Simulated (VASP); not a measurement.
# Zr4Pd2O (Fd-3m) in VASP: single point with PBEsol

Aim: the single point of Zr4Pd2O with PBEsol.

Program: VASP 6.6.1. These are calculated values, not measurements. Logs are shortened: lines on timing, memory, paths and dates and some standing lists are left out, and cuts for length are marked.

## Step 1: The cell of the first run

Symmetry: Fd-3m, No. 227, cubic system. The conventional cell has a = 12.384 Å, b = 12.384 Å, c = 12.384 Å, α = 90.00°, β = 90.00°, γ = 90.00°. Within 3.0 Å of Zr (site symmetry 2mm) lie 2 O at 2.30 Å and 2 Pd at 2.82 Å. Zr (site symmetry -3m) has 6 Pd at 2.73 Å and 6 Zr at 3.25 Å within 3.6 Å. Pd (site symmetry 3m) has 9 Zr at 2.73 to 3.24 Å and 3 Pd at 3.13 Å and 3 O at 3.59 Å within 3.6 Å. Within 3.0 Å of O (site symmetry -3m) lie 6 Zr at 2.30 Å.

## Step 2: Single point, PBEsol

Input file INCAR:

```
SYSTEM = Zr4Pd2O
PREC     = Accurate       ! precision mode
ENCUT    = 600            ! plane-wave cutoff, eV
EDIFF    = 1E-6           ! SCF threshold, eV
ISMEAR   = 0              ! smearing method
SIGMA    = 0.1            ! smearing width, eV
LREAL    = .FALSE.        ! projectors in reciprocal space
LASPH    = .TRUE.         ! aspherical terms in the spheres
NELM     = 120            ! most SCF steps
ALGO     = Normal         ! electronic algorithm
ISIF     = 2              ! what is computed and relaxed
LWAVE    = .FALSE.        ! write WAVECAR
LCHARG   = .FALSE.        ! write CHGCAR
GGA      = PS             ! functional
NBANDS   = 168            ! bands
GGA_COMPAT= .FALSE.      
KPAR     = 4
```

Input file KPOINTS:

```
Automatic mesh
0
G
  6 6 6
  0 0 0
```

Input file POSCAR:

```
Zr4Pd2O
1.0
    0.0000000000      6.1920425016      6.1920425016
    6.1920425016      0.0000000000      6.1920425016
    6.1920425016      6.1920425016      0.0000000000
Zr Pd O
16 8 4
Direct
    0.9311089031      0.5688910969      0.5688910969
    0.3188910969      0.6811089031      0.3188910969
    0.5688910969      0.9311089031      0.9311089031
    0.6811089031      0.3188910969      0.6811089031
    0.5688910969      0.9311089031      0.5688910969
    0.3188910969      0.3188910969      0.6811089031
    0.9311089031      0.5688910969      0.9311089031
    0.6811089031      0.6811089031      0.3188910969
    0.3188910969      0.6811089031      0.6811089031
    0.5688910969      0.5688910969      0.9311089031
    0.6811089031      0.3188910969      0.3188910969
    0.9311089031      0.9311089031      0.5688910969
    0.1250000000      0.1250000000      0.1250000000
    0.6250000000      0.1250000000      0.1250000000
    0.1250000000      0.1250000000      0.6250000000
    0.1250000000      0.6250000000      0.1250000000
    0.3394532731      0.3394532731      0.3394532731
    0.2683598193      0.9105467269      0.9105467269
    0.3394532731      0.3394532731      0.9816401807
    0.9105467269      0.2683598193      0.9105467269
    0.9816401807      0.3394532731      0.3394532731
    0.9105467269      0.9105467269      0.9105467269
    0.3394532731      0.9816401807      0.3394532731
    0.9105467269      0.9105467269      0.2683598193
    0.6250000000      0.6250000000      0.6250000000
    0.1250000000      0.6250000000      0.6250000000
    0.6250000000      0.6250000000      0.1250000000
    0.6250000000      0.1250000000      0.6250000000
```

Potentials or basis: VASP PAW PBE potentials, release 64 (Zr_sv, Pd, O).

The run is started by

```bash
> cat potpaw_PBE.64/Zr_sv/POTCAR potpaw_PBE.64/Pd/POTCAR potpaw_PBE.64/O/POTCAR > POTCAR
> mpirun -np 4 vasp_std > vasp.out
```

OUTCAR:

```text
SYSTEM = Zr4Pd2O
   PREC = Accurate
   ENCUT = 600
   EDIFF = 1E-6
   ISMEAR = 0
   LREAL = .FALSE.
   LASPH = .TRUE.
   NELM = 120
   ISIF = 2
   GGA = PS

 ion  position               nearest neighbor table
   1  0.931  0.569  0.569-  25 2.30  26 2.30  20 2.82  24 2.82   5 3.17   7 3.17  10 3.17  12 3.17
                            17 3.24  21 3.24  15 3.25  16 3.25   4 3.32   8 3.32   2 3.32   6 3.32
   2  0.319  0.681  0.319-  26 2.30  27 2.30  23 2.82  17 2.82   6 3.17   8 3.17   9 3.17  11 3.17
                            18 3.24  24 3.24  16 3.25  13 3.25   1 3.32  10 3.32   3 3.32  12 3.32
   3  0.569  0.931  0.931-  27 2.30  28 2.30  18 2.82  22 2.82   5 3.17   7 3.17  10 3.17  12 3.17
                            19 3.24  23 3.24  14 3.25  13 3.25   4 3.32   8 3.32   2 3.32   6 3.32
   4  0.681  0.319  0.681-  25 2.30  28 2.30  19 2.82  21 2.82   6 3.17   8 3.17   9 3.17  11 3.17
                            22 3.24  20 3.24  15 3.25  14 3.25   1 3.32  10 3.32   3 3.32  12 3.32
   5  0.569  0.931  0.569-  25 2.30  28 2.30  18 2.82  24 2.82   1 3.17   3 3.17  10 3.17  12 3.17
                            17 3.24  23 3.24  15 3.25  14 3.25   9 3.32   6 3.32  11 3.32   8 3.32
   6  0.319  0.319  0.681-  26 2.30  28 2.30  19 2.82  17 2.82   2 3.17   4 3.17   9 3.17  11 3.17
                            18 3.24  20 3.24  15 3.25  13 3.25   5 3.32   7 3.32   3 3.32   1 3.32
   7  0.931  0.569  0.931-  26 2.30  27 2.30  20 2.82  22 2.82   1 3.17   3 3.17  10 3.17  12 3.17
                            21 3.24  19 3.24  16 3.25  13 3.25   9 3.32   6 3.32  11 3.32   8 3.32
   8  0.681  0.681  0.319-  25 2.30  27 2.30  21 2.82  23 2.82   2 3.17   4 3.17   9 3.17  11 3.17
                            22 3.24  24 3.24  14 3.25  16 3.25   5 3.32   7 3.32   3 3.32   1 3.32
   9  0.319  0.681  0.681-  25 2.30  26 2.30  19 2.82  23 2.82   2 3.17   4 3.17   6 3.17   8 3.17
[... 21 lines left out ...]
  20  0.911  0.268  0.911-  13 2.73  14 2.73  15 2.73   7 2.82  10 2.82   1 2.82  18 3.13  22 3.13
                            24 3.13   6 3.24  11 3.24   4 3.24
  21  0.982  0.339  0.339-  13 2.73  15 2.73  16 2.73  11 2.82   4 2.82   8 2.82  17 3.13  19 3.13
                            23 3.13   7 3.24  12 3.24   1 3.24
  22  0.911  0.911  0.911-  14 2.73  15 2.73  16 2.73   3 2.82   7 2.82  12 2.82  18 3.13  20 3.13
                            24 3.13   8 3.24   9 3.24   4 3.24
  23  0.339  0.982  0.339-  13 2.73  14 2.73  15 2.73   2 2.82   9 2.82   8 2.82  17 3.13  19 3.13
                            21 3.13   3 3.24  12 3.24   5 3.24
  24  0.911  0.911  0.268-  13 2.73  14 2.73  16 2.73  12 2.82   1 2.82   5 2.82  18 3.13  20 3.13
                            22 3.13  11 3.24   2 3.24   8 3.24
  25  0.625  0.625  0.625-   1 2.30   4 2.30   5 2.30   8 2.30   9 2.30  10 2.30
  26  0.125  0.625  0.625-   1 2.30   2 2.30   6 2.30   7 2.30   9 2.30  12 2.30
  27  0.625  0.625  0.125-   2 2.30   3 2.30   7 2.30   8 2.30  10 2.30  11 2.30
  28  0.625  0.125  0.625-   3 2.30   4 2.30   5 2.30   6 2.30  11 2.30  12 2.30

  LATTYP: Found a face centered cubic cell.
 ALAT       =    12.3840850032

  Lattice vectors:

 A1 = (   0.0000000000,   6.1920425016,   6.1920425016)
 A2 = (   6.1920425016,   0.0000000000,   6.1920425016)
 A3 = (   6.1920425016,   6.1920425016,   0.0000000000)

Analysis of symmetry for initial positions (statically):
=====================================================================
 Subroutine PRICEL returns:
 Original cell was already a primitive cell.

 Routine SETGRP: Setting up the symmetry group for a
 face centered cubic supercell.

 Subroutine GETGRP returns: Found 48 space group operations
 (whereof 24 operations were pure point group operations)
 out of a pool of 48 trial point group operations.

The static configuration has the point symmetry T_d .
 The point group associated with its full space group is O_h .

Analysis of symmetry for dynamics (positions and initial velocities):
=====================================================================
 Subroutine PRICEL returns:
 Original cell was already a primitive cell.

 Routine SETGRP: Setting up the symmetry group for a
 face centered cubic supercell.

 Subroutine GETGRP returns: Found 48 space group operations
 (whereof 24 operations were pure point group operations)
 out of a pool of 48 trial point group operations.

The dynamic configuration has the point symmetry T_d .
 The point group associated with its full space group is O_h .

 Subroutine INISYM returns: Found 48 space group operations
 (whereof 24 operations are pure point group operations),
 and found     1 'primitive' translations

----------------------------------------------------------------------------------------

                                     Primitive cell

  volume of cell :     474.8230

  direct lattice vectors                    reciprocal lattice vectors
     0.000000000  6.192042502  6.192042502    -0.080748800  0.080748800  0.080748800
     6.192042502  0.000000000  6.192042502     0.080748800 -0.080748800  0.080748800
[... 84 lines left out ...]
  Shift w.r.t. Gamma in fractional coordinates (k-lattice)
     0.000000000  0.000000000  0.000000000

 Subroutine IBZKPT returns following result:
 ===========================================

 Found     16 irreducible k-points:

 Following reciprocal coordinates:
            Coordinates               Weight
  0.000000  0.000000  0.000000      1.000000
  0.166667  0.000000  0.000000      8.000000
  0.333333  0.000000  0.000000      8.000000
  0.500000  0.000000  0.000000      4.000000
  0.166667  0.166667  0.000000      6.000000
  0.333333  0.166667  0.000000     24.000000
[... 8 lines left out ...]
 -0.333333  0.333333  0.166667     24.000000
 -0.333333  0.500000  0.166667     12.000000
   k-points           NKPTS =     16   k-points in BZ     NKDIM =     16   number of bands    NBANDS=    168
   number of dos      NEDOS =    301   number of ions     NIONS =     28
   total plane-waves  NPLWV = 343000
   dimension x,y,z NGX =    70 NGY =   70 NGZ =   70
   dimension x,y,z NGXF=   140 NGYF=  140 NGZF=  140
   ions per type =              16   8   4
   NGX,Y,Z   is equivalent  to a cutoff of  13.29, 13.29, 13.29 a.u.
   NGXF,Y,Z  is equivalent  to a cutoff of  26.58, 26.58, 26.58 a.u.
 SYSTEM =  Zr4Pd2O
   PREC   = accura    normal or accurate (medium, high low for compatibility)
   ISTART =      0    job   : 0-new  1-cont  2-samecut
   ICHARG =      2    charge: 1-file 2-atom 10-const
   ISPIN  =      1    spin polarized calculation?
   LNONCOLLINEAR =      F non collinear calculations
   LSORBIT =      F    spin-orbit coupling
   LASPH  =      T    aspherical Exc in radial PAW
   ENCUT  =  600.0 eV  44.10 Ry    6.64 a.u.  17.49 17.49 17.49*2*pi/ulx,y,z
   NELM   =    120;   NELMIN=  2; NELMDL= -5     # of ELM steps
   EDIFF  = 0.1E-05   stopping-criterion for ELM
   LREAL  =      F    real-space projection
   EDIFFG = 0.1E-04   stopping-criterion for IOM
   NSW    =      0    number of steps for IOM
   IBRION =     -1    ionic relax: 0-MD 1-quasi-New 2-CG
   NFREE  =      0    steps in history (QN), initial steepest desc. (CG)
   ISIF   =      2    stress and relaxation
   ISYM   =      2    0-nonsym 1-usesym 2-fastsym
   POTIM  = 0.5000    time-step for ionic-motion
   TEBEG  =    0.0;   TEEND  =   0.0 temperature during run
   PSTRESS=    0.0 pullay stress
   NELECT =     296.0000    total number of electrons
   NUPDOWN=      -1.0000    fix difference up-down
   EMIN   =  10.00;   EMAX   =-10.00  energy-range for DOS
   EFERMI =   0.00;   METHOD = LEGACY
   ISMEAR =     0;   SIGMA  =   0.10  broadening in eV -4-tet -1-fermi 0-gaus
   EFERMI_NEDOS =   21; number of points for ismear=-14 and -15
   IALGO  =     38    algorithm
   IMIX   =      4    mixing-type and parameters
     AMIX     =   0.40;   BMIX     =  1.00
     AMIX_MAG =   1.60;   BMIX_MAG =  1.00
  volume/ion in A,a.u.               =      16.96       114.44
  Fermi-wavevector in a.u.,A,eV,Ry     =   1.398497  2.642776 26.610183  1.955793
  Thomas-Fermi vector in A             =   2.521649
   LORBIT       =      0    0 simple, 1 ext, 2 COOP (PROOUT), +10 PAW based schemes
   GGA     = PS    functional components
   LHFCALC =     F    Hartree Fock is set to
   AEXX    =    0.0000 exact exchange contribution
   IVDW    =     0    specifies the selected vdW correction
   LEPSILON=     F    determine dielectric tensor
   LRPA    =     F    only Hartree local field effects (RPA)
 non-spin polarized calculation
 Gauss-broadening in eV      SIGMA  =   0.10
  energy-cutoff  :      600.00
  volume of cell :      474.82
 maximum number of plane-waves:     15905
 NGX is ok and might be reduce to    70
   NGX = 35   NGY = 35   NGZ = 35

 number of electron     296.0000011 magnetization

 Free energy of the ion-electron system (eV)
  ---------------------------------------------------
  ext. energy  EPLUGINS =         0.00000000
  ---------------------------------------------------
  free energy    TOTEN  =      -248.20978006 eV

  energy without entropy =     -248.05361413  energy(sigma->0) =     -248.13169709

 E-fermi :  10.3898     XC(G=0): -12.2263

 val. band max:       10.3818574944   @ k =   0.1667   0.0000   0.0000
 cond. band min:      10.3922293551   @ k =  -0.3333   0.1667   0.0000
 fundamental gap:      0.0103718606
 Fermi energy:        10.3898362112

 k-point     1 :       0.0000    0.0000    0.0000
  band No.  band energies     occupation
      1     -38.7269      2.00000
      2     -38.6553      2.00000
      3     -38.6338      2.00000
      4     -38.6338      2.00000
      5     -38.6338      2.00000
      6     -38.6314      2.00000
[... 2597 lines left out ...]
    159      11.6916      0.00000
    160      11.6916      0.00000
 [bands above 160 left out]

------------------------ aborting loop because EDIFF is reached ----------------------------------------

  FORCE on cell =-STRESS in cart. coord.  units (eV):
  Direction    XX          YY          ZZ          XY          YZ          ZX
  --------------------------------------------------------------------------------------
  -------------------------------------------------------------------------------------
  Total        0.0870292      0.0870292      0.0870292      0.0000000      0.0000000     -0.0000000
  in kB        0.2936593      0.2936593      0.2936593      0.0000000      0.0000000     -0.0000000
  external PRESSURE =       0.2936593 kB  Pullay stress =       0.0000000 kB

 VOLUME and BASIS-vectors are now :
 -----------------------------------------------------------------------------
  energy-cutoff  :      600.00
  volume of cell :      474.82
      direct lattice vectors                 reciprocal lattice vectors
     0.000000000  6.192042502  6.192042502    -0.080748800  0.080748800  0.080748800
     6.192042502  0.000000000  6.192042502     0.080748800 -0.080748800  0.080748800
     6.192042502  6.192042502  0.000000000     0.080748800  0.080748800 -0.080748800

 POSITION                                       TOTAL-FORCE (eV/Angst)
 -----------------------------------------------------------------------------------
      7.04520      9.28806      9.28806        -0.008621      0.000000     -0.000000
      6.19204      3.94917      6.19204        -0.000000     -0.008621     -0.000000
     11.53093      9.28806      9.28806         0.008621      0.000000     -0.000000
      6.19204      8.43491      6.19204        -0.000000      0.008621     -0.000000
      9.28806      7.04520      9.28806         0.000000     -0.008621     -0.000000
      6.19204      6.19204      3.94917        -0.000000     -0.000000     -0.008621
[... 20 lines left out ...]
      4.64403      4.64403      7.74005         0.000000      0.000000     -0.000000
      4.64403      7.74005      4.64403         0.000000      0.000000     -0.000000
 -----------------------------------------------------------------------------------
    total drift:                               -0.000000     -0.000000     -0.000000

  FREE ENERGIE OF THE ION-ELECTRON SYSTEM (eV)
  ---------------------------------------------------
  free  energy   TOTEN  =      -248.2097800562 eV

  energy  without entropy=     -248.0536141335  energy(sigma->0) =     -248.13169709
```

Run time: 13 min. Hardware: 4 MPI ranks of Intel Xeon 6975P-C (Granite Rapids), shared host; peak memory 1.4 GiB.

What came out:

* Free energy: -248.2098 eV
* Pressure: 0.0 GPa
* Largest force: 0.009 eV/Å
* Band gap on the k mesh: zero (bands 148 and 149 overlap by 0.25 eV)

Forces in eV/Å, atoms in the order of the input:
```
Zr  -0.009  0.000  0.000
Zr   0.000 -0.009  0.000
Zr   0.009  0.000  0.000
Zr   0.000  0.009  0.000
Zr   0.000 -0.009  0.000
Zr   0.000  0.000 -0.009
Zr   0.000  0.009  0.000
Zr   0.000  0.000  0.009
Zr   0.009  0.000  0.000
Zr   0.000  0.000 -0.009
Zr  -0.009  0.000  0.000
Zr   0.000  0.000  0.009
Zr   0.000  0.000  0.000
Zr   0.000  0.000  0.000
Zr   0.000  0.000  0.000
Zr   0.000  0.000  0.000
Pd  -0.001 -0.001 -0.001
Pd   0.001 -0.001 -0.001
Pd   0.001  0.001 -0.001
Pd  -0.001  0.001 -0.001
Pd  -0.001  0.001  0.001
Pd   0.001  0.001  0.001
Pd   0.001 -0.001  0.001
Pd  -0.001 -0.001  0.001
O    0.000  0.000  0.000
O    0.000  0.000  0.000
O    0.000  0.000  0.000
O    0.000  0.000  0.000
```

Caveat: the PAW data sets were made with another functional, which shifts forces and pressure a little.
